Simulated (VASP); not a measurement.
# CdAu (P-6m2) in VASP: single point with PBEsol

Aim: the single point of CdAu with PBEsol.

All numbers are computed with VASP 6.6.1; they aren't measurements. Logs are shortened: lines on timing, memory, paths and dates and some standing lists are left out, and cuts for length are marked.

**1. The cell of the first run**

It takes space group P-6m2 (No. 187, hexagonal). Conventional cell: a = 3.040 Å, b = 3.040 Å, c = 4.570 Å, α = 90.00°, β = 90.00°, γ = 120.00°. Within 3.8 Å of Au (site symmetry -6m2) lie 6 Cd at 2.88 Å and 6 Au at 3.04 Å. Cd (site symmetry -6m2) has 6 Au at 2.88 Å and 6 Cd at 3.04 Å within 3.8 Å.

**2. Single point, PBEsol**

INCAR reads:

```
SYSTEM = CdAu
ALGO     = Normal         ! electronic algorithm
EDIFF    = 1E-6           ! SCF threshold, eV
ENCUT    = 630            ! plane-wave cutoff, eV
GGA      = PS             ! functional
GGA_COMPAT= .False.      
ISIF     = 2              ! what is computed and relaxed
ISMEAR   = 0              ! smearing method
LASPH    = .True.         ! aspherical terms in the spheres
LCHARG   = .False.        ! write CHGCAR
LREAL    = .False.        ! projectors in reciprocal space
LWAVE    = .False.        ! write WAVECAR
NBANDS   = 26             ! bands
NELM     = 120            ! most SCF steps
PREC     = Accurate       ! precision mode
SIGMA    = 0.05           ! smearing width, eV
```

KPOINTS reads:

```
k-points
0
Gamma
  12 12 8
  0 0 0
```

POSCAR reads:

```
CdAu
1.0
    3.0399729318      0.0000000000      0.0000000000
   -1.5199864659      2.6326937857      0.0000000000
    0.0000000000      0.0000000000      4.5700085910
Au Cd
1 1
Direct
    0.3333333333      0.6666666667      0.5000000000
    0.0000000000      0.0000000000      0.0000000000
```

Potentials or basis: VASP PAW PBE potentials, release 64 (Au_sv_GW, Cd_sv_GW).

Launch:

```bash
> cat potpaw_PBE.64/Au_sv_GW/POTCAR potpaw_PBE.64/Cd_sv_GW/POTCAR > POTCAR
> mpirun -np 1 vasp_std > vasp.out
```

OUTCAR:

```text
SYSTEM = CdAu
   EDIFF = 1E-6
   ENCUT = 630
   GGA = PS
   ISIF = 2
   ISMEAR = 0
   LASPH = .True.
   LREAL = .False.
   NELM = 120
   PREC = Accurate

 ion  position               nearest neighbor table
   1  0.333  0.667  0.500-   2 2.88   2 2.88   2 2.88   2 2.88   2 2.88   2 2.88
   2  0.000  0.000  0.000-   1 2.88   1 2.88   1 2.88   1 2.88   1 2.88   1 2.88

  LATTYP: Found a hexagonal cell.
 ALAT       =     3.0399729318
 C/A-ratio  =     1.5033056851

  Lattice vectors:

 A1 = (   3.0399729318,   0.0000000000,   0.0000000000)
 A2 = (  -1.5199864659,   2.6326937857,   0.0000000000)
 A3 = (   0.0000000000,   0.0000000000,   4.5700085910)

Analysis of symmetry for initial positions (statically):
=====================================================================
 Subroutine PRICEL returns:
 Original cell was already a primitive cell.

 Routine SETGRP: Setting up the symmetry group for a
 hexagonal supercell.

 Subroutine GETGRP returns: Found 12 space group operations
 (whereof 12 operations were pure point group operations)
 out of a pool of 24 trial point group operations.

The static configuration has the point symmetry D_3h.

Analysis of symmetry for dynamics (positions and initial velocities):
=====================================================================
 Subroutine PRICEL returns:
 Original cell was already a primitive cell.

 Routine SETGRP: Setting up the symmetry group for a
 hexagonal supercell.

 Subroutine GETGRP returns: Found 12 space group operations
 (whereof 12 operations were pure point group operations)
 out of a pool of 24 trial point group operations.

The dynamic configuration has the point symmetry D_3h.

 Subroutine INISYM returns: Found 12 space group operations
 (whereof 12 operations are pure point group operations),
 and found     1 'primitive' translations

----------------------------------------------------------------------------------------

                                     Primitive cell

  volume of cell :      36.5752

  direct lattice vectors                    reciprocal lattice vectors
     3.039972932  0.000000000  0.000000000     0.328950297  0.189919543  0.000000000
    -1.519986466  2.632693786  0.000000000     0.000000000  0.379839086  0.000000000
     0.000000000  0.000000000  4.570008591     0.000000000  0.000000000  0.218817969

  length of vectors
     3.039972932  3.039972932  4.570008591     0.379839086  0.379839086  0.218817969

  position of ions in fractional coordinates (direct lattice)
     0.333333333  0.666666667  0.500000000
     0.000000000  0.000000000  0.000000000

  ion indices of the primitive-cell ions
   primitive index   ion index
                 1           1
                 2           2

----------------------------------------------------------------------------------------

 KPOINTS: k-points

Automatic generation of k-mesh.
 Grid dimensions read from file:
 generate k-points for:   12   12    8

 Generating k-lattice:

  Cartesian coordinates                     Fractional coordinates (reciprocal lattice)
     0.027412525  0.015826629  0.000000000     0.083333333  0.000000000  0.000000000
     0.000000000  0.031653257  0.000000000     0.000000000  0.083333333  0.000000000
     0.000000000  0.000000000  0.027352246     0.000000000  0.000000000  0.125000000

  Length of vectors
     0.031653257  0.031653257  0.027352246

  Shift w.r.t. Gamma in fractional coordinates (k-lattice)
     0.000000000  0.000000000  0.000000000

 Subroutine IBZKPT returns following result:
 ===========================================

 Found     95 irreducible k-points:

 Following reciprocal coordinates:
            Coordinates               Weight
  0.000000  0.000000  0.000000      1.000000
  0.083333  0.000000  0.000000      6.000000
  0.166667  0.000000  0.000000      6.000000
  0.250000  0.000000  0.000000      6.000000
  0.333333  0.000000  0.000000      6.000000
  0.416667  0.000000  0.000000      6.000000
[... 16 lines left out ...]
  0.250000  0.000000  0.125000     12.000000
  0.333333  0.000000  0.125000     12.000000
 [... further k-points ...]
   k-points           NKPTS =     95   k-points in BZ     NKDIM =     95   number of bands    NBANDS=     26
   number of dos      NEDOS =    301   number of ions     NIONS =      2
   total plane-waves  NPLWV =  31360
   dimension x,y,z NGX =    28 NGY =   28 NGZ =   40
   dimension x,y,z NGXF=    56 NGYF=   56 NGZF=   80
   ions per type =               1   1
   NGX,Y,Z   is equivalent  to a cutoff of  15.31, 15.31, 14.55 a.u.
   NGXF,Y,Z  is equivalent  to a cutoff of  30.62, 30.62, 29.10 a.u.
 SYSTEM =  CdAu
   PREC   = accura    normal or accurate (medium, high low for compatibility)
   ISTART =      0    job   : 0-new  1-cont  2-samecut
   ICHARG =      2    charge: 1-file 2-atom 10-const
   ISPIN  =      1    spin polarized calculation?
   LNONCOLLINEAR =      F non collinear calculations
   LSORBIT =      F    spin-orbit coupling
   LASPH  =      T    aspherical Exc in radial PAW
   ENCUT  =  630.0 eV  46.30 Ry    6.80 a.u.   6.22  6.22  9.35*2*pi/ulx,y,z
   NELM   =    120;   NELMIN=  2; NELMDL= -5     # of ELM steps
   EDIFF  = 0.1E-05   stopping-criterion for ELM
   LREAL  =      F    real-space projection
   EDIFFG = 0.1E-04   stopping-criterion for IOM
   NSW    =      0    number of steps for IOM
   IBRION =     -1    ionic relax: 0-MD 1-quasi-New 2-CG
   NFREE  =      0    steps in history (QN), initial steepest desc. (CG)
   ISIF   =      2    stress and relaxation
   ISYM   =      2    0-nonsym 1-usesym 2-fastsym
   POTIM  = 0.5000    time-step for ionic-motion
   TEBEG  =    0.0;   TEEND  =   0.0 temperature during run
   PSTRESS=    0.0 pullay stress
   NELECT =      39.0000    total number of electrons
   NUPDOWN=      -1.0000    fix difference up-down
   EMIN   =  10.00;   EMAX   =-10.00  energy-range for DOS
   EFERMI =   0.00;   METHOD = LEGACY
   ISMEAR =     0;   SIGMA  =   0.05  broadening in eV -4-tet -1-fermi 0-gaus
   EFERMI_NEDOS =   21; number of points for ismear=-14 and -15
   IALGO  =     38    algorithm
   IMIX   =      4    mixing-type and parameters
     AMIX     =   0.40;   BMIX     =  1.00
     AMIX_MAG =   1.60;   BMIX_MAG =  1.00
  volume/ion in A,a.u.               =      18.29       123.41
  Fermi-wavevector in a.u.,A,eV,Ry     =   1.672505  3.160576 38.059194  2.797272
  Thomas-Fermi vector in A             =   2.757640
   LORBIT       =      0    0 simple, 1 ext, 2 COOP (PROOUT), +10 PAW based schemes
   GGA     = PS    functional components
   LHFCALC =     F    Hartree Fock is set to
   AEXX    =    0.0000 exact exchange contribution
   IVDW    =     0    specifies the selected vdW correction
   LEPSILON=     F    determine dielectric tensor
   LRPA    =     F    only Hartree local field effects (RPA)
 non-spin polarized calculation
 Gauss-broadening in eV      SIGMA  =   0.05
  energy-cutoff  :      630.00
  volume of cell :       36.58
 maximum number of plane-waves:      1332
 NGX is ok and might be reduce to    28
   NGX = 13   NGY = 13   NGZ = 19

 number of electron      39.0000000 magnetization

 Free energy of the ion-electron system (eV)
  ---------------------------------------------------
  ext. energy  EPLUGINS =         0.00000000
  ---------------------------------------------------
  free energy    TOTEN  =        -4.83027033 eV

  energy without entropy =       -4.82875174  energy(sigma->0) =       -4.82951104

 E-fermi :   7.9533     XC(G=0): -12.7494

 val. band max:        7.9324452568   @ k =   0.3333   0.2500   0.5000
 cond. band min:       7.9580090986   @ k =   0.4167   0.0833   0.2500
 fundamental gap:      0.0255638418
 Fermi energy:         7.9533211092

 k-point     1 :       0.0000    0.0000    0.0000
  band No.  band energies     occupation
      1     -98.0435      2.00000
      2     -94.8900      2.00000
      3     -55.9589      2.00000
      4     -55.9589      2.00000
      5     -55.9366      2.00000
      6     -49.3853      2.00000
[... 18 lines left out ...]
     25      23.3856      0.00000
     26      24.7575      0.00000

 k-point     2 :       0.0833    0.0000    0.0000
  band No.  band energies     occupation
      1     -98.0433      2.00000
      2     -94.8898      2.00000
      3     -55.9616      2.00000
      4     -55.9596      2.00000
      5     -55.9363      2.00000
      6     -49.3847      2.00000
[... 18 lines left out ...]
     25      23.9020      0.00000
     26      24.5481      0.00000

 k-point     3 :       0.1667    0.0000    0.0000
  band No.  band energies     occupation
      1     -98.0427      2.00000
      2     -94.8892      2.00000
      3     -55.9691      2.00000
      4     -55.9616      2.00000
      5     -55.9354      2.00000
      6     -49.3830      2.00000
[... 18 lines left out ...]
     25      23.3754      0.00000
     26      24.4093      0.00000

 k-point     4 :       0.2500    0.0000    0.0000
  band No.  band energies     occupation
      1     -98.0418      2.00000
      2     -94.8885      2.00000
      3     -55.9793      2.00000
      4     -55.9643      2.00000
      5     -55.9342      2.00000
      6     -49.3807      2.00000
[... 18 lines left out ...]
     25      21.5167      0.00000
     26      21.8634      0.00000

 k-point     5 :       0.3333    0.0000    0.0000
  band No.  band energies     occupation
      1     -98.0410      2.00000
      2     -94.8877      2.00000
      3     -55.9895      2.00000
      4     -55.9669      2.00000
      5     -55.9330      2.00000
      6     -49.3784      2.00000
[... 18 lines left out ...]
     25      19.7368      0.00000
     26      21.7983      0.00000

 k-point     6 :       0.4167    0.0000    0.0000
  band No.  band energies     occupation
      1     -98.0404      2.00000
      2     -94.8872      2.00000
      3     -55.9969      2.00000
      4     -55.9689      2.00000
      5     -55.9321      2.00000
      6     -49.3768      2.00000
[... 427 lines left out ...]
 k-point    21 :       0.0833    0.0000    0.1250
  band No.  band energies     occupation
      1     -98.0433      2.00000
      2     -94.8898      2.00000
      3     -55.9616      2.00000
      4     -55.9596      2.00000
      5     -55.9362      2.00000
      6     -49.3848      2.00000
[... 18 lines left out ...]
     25      23.3344      0.00000
     26      24.3073      0.00000

 k-point    22 :       0.1667    0.0000    0.1250
  band No.  band energies     occupation
      1     -98.0427      2.00000
      2     -94.8892      2.00000
      3     -55.9691      2.00000
      4     -55.9616      2.00000
      5     -55.9353      2.00000
      6     -49.3831      2.00000
[... 18 lines left out ...]
     25      22.4033      0.00000
     26      23.7829      0.00000

 k-point    23 :       0.2500    0.0000    0.1250
  band No.  band energies     occupation
      1     -98.0418      2.00000
      2     -94.8885      2.00000
      3     -55.9793      2.00000
      4     -55.9643      2.00000
      5     -55.9342      2.00000
      6     -49.3808      2.00000
[... 18 lines left out ...]
     25      21.4596      0.00000
     26      22.7438      0.00000

 k-point    24 :       0.3333    0.0000    0.1250
  band No.  band energies     occupation
      1     -98.0410      2.00000
      2     -94.8877      2.00000
      3     -55.9895      2.00000
      4     -55.9669      2.00000
      5     -55.9330      2.00000
      6     -49.3785      2.00000
[... 18 lines left out ...]
     25      20.8526      0.00000
     26      21.4811      0.00000

 [... further k-points ...]

------------------------ aborting loop because EDIFF is reached ----------------------------------------

  FORCE on cell =-STRESS in cart. coord.  units (eV):
  Direction    XX          YY          ZZ          XY          YZ          ZX
  --------------------------------------------------------------------------------------
  -------------------------------------------------------------------------------------
  Total       -0.0306070     -0.0306070     -0.0426226     -0.0000000      0.0000000     -0.0000000
  in kB       -1.3407405     -1.3407405     -1.8670823     -0.0000000      0.0000000     -0.0000000
  external PRESSURE =      -1.5161878 kB  Pullay stress =       0.0000000 kB

 VOLUME and BASIS-vectors are now :
 -----------------------------------------------------------------------------
  energy-cutoff  :      630.00
  volume of cell :       36.58
      direct lattice vectors                 reciprocal lattice vectors
     3.039972932  0.000000000  0.000000000     0.328950297  0.189919543  0.000000000
    -1.519986466  2.632693786  0.000000000     0.000000000  0.379839086  0.000000000
     0.000000000  0.000000000  4.570008591     0.000000000  0.000000000  0.218817969

 POSITION                                       TOTAL-FORCE (eV/Angst)
 -----------------------------------------------------------------------------------
     -0.00000      1.75513      2.28500         0.000000      0.000000      0.000000
      0.00000      0.00000      0.00000        -0.000000      0.000000      0.000000
 -----------------------------------------------------------------------------------
    total drift:                                0.000001     -0.000000     -0.000000

  FREE ENERGIE OF THE ION-ELECTRON SYSTEM (eV)
  ---------------------------------------------------
  free  energy   TOTEN  =        -4.8302703313 eV

  energy  without entropy=       -4.8287517396  energy(sigma->0) =       -4.82951104
```

It took 74 s on 1 thread of Intel Xeon 6975P-C (Granite Rapids), shared host; peak memory 0.28 GiB.

What came out:

```yaml
Free_energy: -4.8303 eV
Pressure: -0.2 GPa
Band_gap_on_the_k_mesh: zero (an odd number of electrons rules out a gap without spin polarisation)
```

Caveat: the PAW data sets were made with another functional, which shifts forces and pressure a little; spin-orbit coupling is left out, which moves the levels of the heavy elements.

The gap in the log of VASP goes by the Fermi energy; the results here count the filled bands.